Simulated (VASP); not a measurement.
## BN (Qingsongite): energy above the fitted minimum against volume, fitted and tested on a withheld row

System: BN (Qingsongite), 1 B and 1 N in the cell, space group F-43m. From the study “BN (Qingsongite): structure and properties in VASP”.

Method: Birch-Murnaghan fit, r2SCAN; plane waves and PAW (VASP 6.6.1). The other levels ran on the cell relaxed with r2SCAN, and without spin-orbit coupling unless named. Semilocal functionals usually underestimate gaps. No search among competing phases was made, and a listed structure need not be the one stable at ambient conditions. All values are for a static lattice at zero temperature.

Results; the value marked ? is withheld:

| volume (Å³/atom) | energy above the fitted minimum (eV/atom) |
| --- | --- |
| 5.542 | 0.02945 |
| 5.66 | ? |
| 5.7779 | 0.00329 |
| 5.8958 | 0.00000 |
| 6.0137 | 0.00250 |
| 6.1316 | 0.01025 |
| 6.2495 | 0.02280 |

**Question.** Choose a law, fit it, and give the withheld energy above the fitted minimum (volume = 5.66 Å³/atom).

**Law.** Energy against volume follows the Birch–Murnaghan form, which is a polynomial in the Eulerian strain: third order, a cubic in t = (V/5.8958)^(−2/3) − 1. In symbols, E = c0 + c1 t + c2 t² + c3 t³, with energy above the fitted minimum in eV/atom.

**Fit.** Least squares on 6 rows gives c0 = 7.3547e-6, c1 = 0.0229404, c2 = 16.1862 and c3 = -3.18779.

| volume (Å³/atom) | t | computed | fit | computed − fit |
| --- | --- | --- | --- | --- |
| 5.542 | 0.042119 | 0.02945 | 0.029450 | 0.000000 |
| 5.7779 | 0.013558 | 0.00329 | 0.003286 | 0.000004 |
| 5.8958 | 0 | 0.00000 | 0.000007 | -0.000007 |
| 6.0137 | -0.013113 | 0.00250 | 0.002497 | 0.000003 |
| 6.1316 | -0.025805 | 0.01025 | 0.010248 | 0.000002 |
| 6.2495 | -0.038096 | 0.02280 | 0.022801 | -0.000001 |

The slope vanishes at t = -7.09e-4, so the minimum lies at V = 5.8958 × (1 + t)^(−3/2) = 5.902 Å³/atom. There B = V d²E/dV² = (4/9)(1 + t)² (d²E/dt²) / V = 390 GPa.

**Prediction.** At volume = 5.66 Å³/atom, t = 0.027584, so the law predicts 0.012889 eV/atom. The computed value is 0.01291 eV/atom, 0.000021 above the prediction. The row lies between fitted rows, so this is an interpolation. The miss is 5.5 times the rms residual of the fit, 0.000004.

Measured cost of this study's runs, whether or not they are used above (VASP, r2SCAN, BN, 2 atoms, cutoff 520 eV), all on 2 MPI ranks of AMD EPYC 7R43 (Zen 3), shared host:

| run | k-mesh | runs | wall time |
| --- | --- | --- | --- |
| cell relaxation | 11×11×11 | 1 | 40 s |
| SCF | 11×11×11 | 6 | 19 to 27 s each |
| SCF and bands | 11×11×11 | 1 | 62 s |
| SCF and DOS | 16×16×16 | 1 | 81 s |
| finite displacements | 11×11×11 | 1 | 3.3 min |

[Hosts, paths, dates, database ids (printed as entryN), source tags and the programs' standing remarks are cut or masked in the printed files.]

[A measured line is paired with the nearest computed mode of its activity, which favours agreement.]

[In band tables of VASP the shares of atoms and orbitals are scaled to a sum of 1 inside the atoms' spheres.]
